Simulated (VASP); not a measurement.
## Sb2Os: cell size against the level of theory

Which functional gives the lattice of Sb2Os as experiment finds it, and is a dearer one worth its cost? The levels: PBEsol, LDA, PBE, r2SCAN and PBEsol + D3(BJ). The start is a cell from a database of measured crystal structures.

Program: VASP 6.6.1. Level of theory: PBEsol; plane waves and PAW (Sb, Os), in the first sound run; inputs show where later runs differ. Results are calculated unless marked as measured.

**1. Set-up**

Before any relaxation, the start is as follows. It takes space group Pnnm (No. 58, orthorhombic). The conventional cell has a = 5.938 Å, b = 6.696 Å, c = 3.204 Å, α = 90.00°, β = 90.00°, γ = 90.00°. Sb has 3 Os at 2.63 to 2.66 Å and 1 Sb at 2.86 Å nearest. Nearest to Os lie 6 Sb at 2.63 to 2.66 Å. Farther neighbours are not listed.

**2. Relaxation with PBEsol**

The start need not lie at this functional's minimum. ISIF = 3 frees volume, shape and positions, and EDIFFG sets the threshold on forces and stress at which the search stops. PBEsol restores the gradient expansion of exchange and is tuned for the cells of solids.

Contents of INCAR:

```
SYSTEM = Sb2Os
PREC = Accurate
ENCUT = 520
EDIFF = 1E-06
NELM = 100
ISMEAR = -1
SIGMA = 0.05
LREAL = .FALSE.
ALGO = Normal
GGA = PS
NBANDS = 24
LASPH = .TRUE.
LORBIT = 11
LWAVE = .FALSE.
LCHARG = .FALSE.
KPAR = 2
IBRION = 2
NSW = 60
ISIF = 3
EDIFFG = -0.01
```

Contents of POSCAR:

```
Sb2Os
1.0
    5.9381000000      0.0000000000      0.0000000000
    0.0000000000      6.6961000000      0.0000000000
    0.0000000000      0.0000000000      3.2044000000
Sb Os
4 2
Direct
    0.1804500000      0.3588900000      0.0000000000
    0.8195500000      0.6411100000      0.0000000000
    0.6804500000      0.1411100000      0.5000000000
    0.3195500000      0.8588900000      0.5000000000
    0.0000000000      0.0000000000      0.0000000000
    0.5000000000      0.5000000000      0.5000000000
```

Contents of KPOINTS:

```
Automatic mesh
0
Gamma
4 4 7
0 0 0
```

The projector-augmented-wave data sets are Sb and Os (PBE family, release 64).

Run with:

```sh
$ mpirun -np 2 vasp_std
```

The program printed:

```text
[banner, memory and clock lines left out]
running    2 mpi-ranks, on    1 nodes
 distrk:  each k-point on    1 cores,    2 groups
 distr:  one band on    1 cores,    1 groups

 POSCAR found type information on POSCAR SbOs
 POSCAR found :  2 types and       6 ions
|                                                                             |
|               ----> ADVICE to this user running VASP <----                  |
|                                                                             |
|     You enforced a specific xc type in the INCAR file but a different       |
|     [... a line on the potential file left out ...]
|     I HOPE YOU KNOW WHAT YOU ARE DOING!                                     |
|                                                                             |

 LDA part: xc-table for (Slater+PW92), standard interpolation
 POSCAR, INCAR and KPOINTS ok, starting setup
 FFT: planning ... GRIDC
 FFT: planning ... GRID_SOFT
 FFT: planning ... GRID
 WAVECAR not read
 entering main loop
       N       E                     dE             d eps       ncg     rms          rms(c)
DAV:   1     0.216093330361E+03    0.21609E+03   -0.13777E+04  1728   0.127E+03
DAV:   2    -0.244607186694E+02   -0.24055E+03   -0.22928E+03  2056   0.300E+02
DAV:   3    -0.435792726684E+02   -0.19119E+02   -0.18718E+02  2352   0.842E+01
DAV:   4    -0.439934765213E+02   -0.41420E+00   -0.41235E+00  2088   0.136E+01
DAV:   5    -0.440051703294E+02   -0.11694E-01   -0.11685E-01  2376   0.208E+00    0.167E+01
DAV:   6    -0.432687054721E+02    0.73646E+00   -0.16755E+00  2712   0.809E+00    0.696E+00
DAV:   7    -0.430209927680E+02    0.24771E+00   -0.85649E-01  2416   0.596E+00    0.475E+00
DAV:   8    -0.429415431160E+02    0.79450E-01   -0.26274E-01  2368   0.383E+00    0.298E-01
DAV:   9    -0.429415984816E+02   -0.55366E-04   -0.16073E-02  2136   0.705E-01    0.235E-01
DAV:  10    -0.429413404564E+02    0.25803E-03   -0.11642E-03  2104   0.218E-01    0.111E-01
DAV:  11    -0.429413292145E+02    0.11242E-04   -0.14679E-04  2376   0.679E-02    0.463E-02
DAV:  12    -0.429413274575E+02    0.17570E-05   -0.10872E-05  2464   0.188E-02    0.979E-03
DAV:  13    -0.429413271940E+02    0.26355E-06   -0.12345E-06  1200   0.728E-03
   1 F= -.42941327E+02 E0= -.42941073E+02  d E =-.429413E+02
 curvature:   0.00 expect dE= 0.000E+00 dE for cont linesearch  0.000E+00
 trial: gam= 0.00000 g(F)=  0.633E-02 g(S)=  0.478E-02 ort = 0.000E+00 (trialstep = 0.100E+01)
 search vector abs. value=  0.111E-01
 bond charge predicted
       N       E                     dE             d eps       ncg     rms          rms(c)
DAV:   1    -0.429490126589E+02   -0.76852E-02   -0.40638E-01  1816   0.363E+00    0.575E-01
DAV:   2    -0.429459152742E+02    0.30974E-02   -0.25768E-02  2416   0.121E+00    0.194E-01
DAV:   3    -0.429450253546E+02    0.88992E-03   -0.22940E-03  2256   0.353E-01    0.126E-01
DAV:   4    -0.429446915344E+02    0.33382E-03   -0.12077E-03  2168   0.195E-01    0.284E-02
DAV:   5    -0.429446960366E+02   -0.45022E-05   -0.13544E-04  2072   0.887E-02    0.263E-02
DAV:   6    -0.429446947911E+02    0.12455E-05   -0.68237E-06  2080   0.182E-02    0.940E-03
DAV:   7    -0.429446941569E+02    0.63424E-06   -0.12228E-06  1048   0.794E-03
   2 F= -.42944694E+02 E0= -.42944436E+02  d E =-.336696E-02
[...]
3 F= -.42945286E+02 E0= -.42945030E+02  d E =-.395887E-02
[...]
4 F= -.42946221E+02 E0= -.42945962E+02  d E =-.934697E-03
[...]
5 F= -.42946393E+02 E0= -.42946135E+02  d E =-.110692E-02
[...]
6 F= -.42946426E+02 E0= -.42946168E+02  d E =-.325868E-04
 trial-energy change:   -0.000033  1 .order   -0.000050   -0.000587    0.000487
 step:   0.4651(harm=  0.4867)  dis= 0.00073  next Energy=   -42.946544 (dE=-0.151E-03)
 bond charge predicted
       N       E                     dE             d eps       ncg     rms          rms(c)
DAV:   1    -0.429467150181E+02   -0.28936E-03   -0.66605E-03  1800   0.467E-01    0.101E-01
DAV:   2    -0.429465810744E+02    0.13394E-03   -0.74361E-04  2424   0.216E-01    0.343E-02
DAV:   3    -0.429465525604E+02    0.28514E-04   -0.86175E-05  2328   0.700E-02    0.179E-02
DAV:   4    -0.429465438854E+02    0.86750E-05   -0.36846E-05  2072   0.321E-02    0.433E-03
DAV:   5    -0.429465439486E+02   -0.63168E-07   -0.35051E-06  1712   0.148E-02
   7 F= -.42946544E+02 E0= -.42946286E+02  d E =-.150958E-03
 curvature:  -0.31 expect dE=-0.938E-05 dE for cont linesearch -0.165E-06
 trial: gam= 0.01020 g(F)=  0.237E-05 g(S)=  0.275E-04 ort = 0.212E-04 (trialstep = 0.805E+00)
 search vector abs. value=  0.304E-04
 reached required accuracy - stopping structural energy minimisation
```

Run time: 89 s. Hardware: 2 MPI ranks of Intel Xeon 6975P-C (Granite Rapids), shared host; peak memory 0.6 GiB; 2.9 min of CPU time.

The logs omit lines about the potential files and the build; timing stands in the text.

OUTCAR, selected parts (step 2):

```text
ion  position               nearest neighbor table
   1  0.180  0.359  0.000-   5 2.63   6 2.66   6 2.66   2 2.86   3 3.68   3 3.68   3 3.68   3 3.68

  LATTYP: Found a simple orthorhombic cell.
 ALAT       =     3.2044000000
 B/A-ratio  =     1.8531082262
 C/A-ratio  =     2.0896579703

 Subroutine GETGRP returns: Found  8 space group operations
 (whereof  4 operations were pure point group operations)

The static configuration has the point symmetry C_2h.
 The point group associated with its full space group is D_2h.

 Found     36 irreducible k-points:

   k-points           NKPTS =     36   k-points in BZ     NKDIM =     36   number of bands    NBANDS=     24

   dimension x,y,z NGX =    48 NGY =   50 NGZ =   24
   dimension x,y,z NGXF=    96 NGYF=  100 NGZF=   48

   ENCUT  =  520.0 eV  38.22 Ry    6.18 a.u.  11.04 12.45  5.96*2*pi/ulx,y,z

   NELECT =      36.0000    total number of electrons

 k-points in reciprocal lattice and weights: Automatic mesh
   0.00000000  0.00000000  0.00000000       0.009
   0.25000000  0.00000000  0.00000000       0.018
   0.50000000  0.00000000  0.00000000       0.009
   0.00000000  0.25000000  0.00000000       0.018
   0.25000000  0.25000000  0.00000000       0.036
   0.50000000  0.25000000  0.00000000       0.018
   0.00000000  0.50000000  0.00000000       0.009
   0.25000000  0.50000000  0.00000000       0.018
   0.50000000  0.50000000  0.00000000       0.009
[...]
0.25000000  0.50000000  0.42857143       0.036
   0.50000000  0.50000000  0.42857143       0.018

 average (electrostatic) potential at core
       1 -83.5283       2 -83.5283       3 -83.5283       4 -83.5283       5 -42.6091
       6 -42.6091

 E-fermi :   8.7500

 k-point     1 :       0.0000    0.0000    0.0000
  band No.  band energies     occupation
    ...
     14       6.9108      2.00000
     15       7.4278      2.00000
     16       8.1275      1.99999
     17       8.1670      1.99998
     18       8.1673      1.99998
     19      10.8181      0.00000
     20      11.0500      0.00000
     21      12.0175      0.00000
     22      12.5128      0.00000
     23      13.0977      0.00000
    ...

 k-point     2 :       0.2500    0.0000    0.0000
  band No.  band energies     occupation
    ...
     14       6.9260      2.00000
     15       7.8933      2.00000
     16       7.9660      2.00000
     17       8.0575      2.00000
     18       8.1134      1.99999
     19      11.0809      0.00000
     20      11.4008      0.00000
     21      11.5152      0.00000
     22      12.4288      0.00000
     23      13.4762      0.00000
    ...

 k-point     3 :       0.5000    0.0000    0.0000
  band No.  band energies     occupation
    ...
     14       6.8464      2.00000
     15       7.8189      2.00000
     16       7.8189      2.00000
     17       8.0340      2.00000
     18       8.0340      2.00000
     19      11.5575      0.00000
     20      11.5575      0.00000
     21      12.8296      0.00000
     22      12.8296      0.00000
     23      13.0176      0.00000
    ...

  Total       -0.0324577      0.0016127      0.0485722      0.0000000      0.0000000      0.0000000
  in kB       -0.4074181      0.0202435      0.6096912      0.0000000      0.0000000      0.0000000
  external PRESSURE =       0.0741722 kB  Pullay stress =       0.0000000 kB

  energy-cutoff  :      520.00
  volume of cell :      127.64
      direct lattice vectors                 reciprocal lattice vectors
     5.958198749  0.000000000  0.000000000     0.167835959  0.000000000  0.000000000
    -0.000000000  6.687452266  0.000000000    -0.000000000  0.149533778  0.000000000
     0.000000000  0.000000000  3.203412816     0.000000000  0.000000000  0.312167072

 POSITION                                       TOTAL-FORCE (eV/Angst)
 -----------------------------------------------------------------------------------
      1.07997      2.38992      0.00000         0.000844     -0.003400      0.000000
      4.87823      4.29753      0.00000        -0.000844      0.003400      0.000000
      4.05907      0.95381      1.60171         0.000844      0.003400      0.000000
      1.89913      5.73365      1.60171        -0.000844     -0.003400      0.000000
     -0.00000      0.00000      0.00000         0.000000      0.000000      0.000000
      2.97910      3.34373      1.60171        -0.000000      0.000000      0.000000
 -----------------------------------------------------------------------------------
    total drift:                               -0.000000     -0.000000      0.000000

  FREE ENERGIE OF THE ION-ELECTRON SYSTEM (eV)
  ---------------------------------------------------
  free  energy   TOTEN  =       -42.9465439486 eV

  energy  without entropy=      -42.9460285629  energy(sigma->0) =      -42.94628626

 reached required accuracy - stopping structural energy minimisation

 total charge
# of ion       s       p       d       tot
------------------------------------------
    1        1.134   1.254   0.079   2.466
    2        1.134   1.254   0.079   2.466
    3        1.134   1.254   0.079   2.466
    4        1.134   1.254   0.079   2.466
    5        0.548   0.582   6.211   7.340
    6        0.548   0.582   6.211   7.340
--------------------------------------------------
tot          5.629   6.180  12.737  24.546

[... 3 further parts left out ...]
```

CONTCAR:

```
Sb2Os
   1.00000000000000
     5.9581987487354242    0.0000000000000000    0.0000000000000000
    -0.0000000000000000    6.6874522662454705    0.0000000000000000
     0.0000000000000000    0.0000000000000000    3.2034128161028024
  Sb              Os
     4     2
Direct
     0.1812576886728386    0.3573736321052928    0.0000000000000000
     0.8187423113271614    0.6426263678947073    0.0000000000000000
     0.6812576886728386    0.1426263678947073    0.5000000000000000
     0.3187423113271615    0.8573736321052927    0.5000000000000000
     0.0000000000000000    0.0000000000000000    0.0000000000000000
     0.5000000000000000    0.5000000000000000    0.5000000000000000
```

The gap is read on the k-mesh alone, so it is an upper bound where the band edges lie off the mesh. The PAW data sets were made with PBE, which is usual practice but a small mismatch for other functionals. The run keeps the 8 symmetry operations of its start, so it cannot find a distortion of lower symmetry.

The steps of the relaxation:

```tsv
step	energy less that of the first step (eV)	largest force (eV/Å)	pressure (GPa)	volume (Å³)
1	0.0000	0.1811	0.26	127.41
2	-0.0034	0.0796	-0.48	128.04
3	-0.0040	0.0864	-0.28	127.86
4	-0.0049	0.0124	0.32	127.38
5	-0.0051	0.0163	0.16	127.52
6	-0.0051	0.0120	-0.12	127.75
7	-0.0052	0.0035	0.01	127.64
```

```tsv
conventional cell, symmetrised	before	after	change
a (Å)	5.938	5.958	+0.3 %
b (Å)	6.696	6.687	-0.1 %
c (Å)	3.204	3.203	-0.0 %
volume (Å³/atom)	21.24	21.27	+0.2 %
```

The atoms that moved most (Å, as changes of fractional coordinates times the final cell):

```tsv
atom	dx	dy	dz	length
Sb2	-0.005	0.010	0.000	0.011
Sb4	-0.005	-0.010	0.000	0.011
Sb3	0.005	0.010	0.000	0.011
Sb1	0.005	-0.010	0.000	0.011
```

The relaxed structure:

```cif
data_structure
_symmetry_space_group_name_H-M 'P 1'
_symmetry_Int_Tables_number 1
_cell_length_a 5.9582
_cell_length_b 6.6875
_cell_length_c 3.2034
_cell_angle_alpha 90.000
_cell_angle_beta 90.000
_cell_angle_gamma 90.000
_cell_volume 127.64
loop_
_atom_site_label
_atom_site_type_symbol
_atom_site_fract_x
_atom_site_fract_y
_atom_site_fract_z
_atom_site_occupancy
Sb1 Sb 0.18126 0.35737 0.00000 1
Sb2 Sb 0.81874 0.64263 0.00000 1
Sb3 Sb 0.68126 0.14263 0.50000 1
Sb4 Sb 0.31874 0.85737 0.50000 1
Os5 Os 0.00000 0.00000 0.00000 1
Os6 Os 0.50000 0.50000 0.50000 1
```

Numbers from this step:

```
electrons                       : 36
bands                           : 24
irreducible k points            : 36
symmetry operations             : 8
free energy (TOTEN)             : -42.95 eV
energy at zero smearing         : -42.95 eV
Fermi energy                    : 8.75 eV
pressure                        : 0.007417 GPa
metallic                        : no
valence top at k                : 0.5, 0.5, 0.4286
conduction bottom at k          : 0, 0, 0.2857
least direct gap at k           : 0, 0.25, 0.2857
SCF cycles over all ionic steps : 48
gap on the k-mesh               : 0.4304 eV
least direct gap on the k-mesh  : 0.7879 eV
```

It ends with a largest force of 0.004 eV/Å and a pressure of 0.01 GPa. The volume lies +0.2 % from that of the database's start. The conventional cell has a = 5.958, b = 6.687 and c = 3.203 Å.

[end of part 1 of 3]

[Lines on the potential files, build, host, timing and source positions are cut from VASP's logs without a mark.]

[Logs are printed without paths, hosts, clocks, repeated set-up lines and the standing remarks that a program may print on its own settings, such as how far it seeks lower states.]

[Hosts, paths, dates, database ids (printed as entryN), source tags and the programs' standing remarks are cut or masked in the printed files.]

[A measured line is paired with the nearest computed mode of its activity, which favours agreement.]

[In band tables of VASP the shares of atoms and orbitals are scaled to a sum of 1 inside the atoms' spheres.]
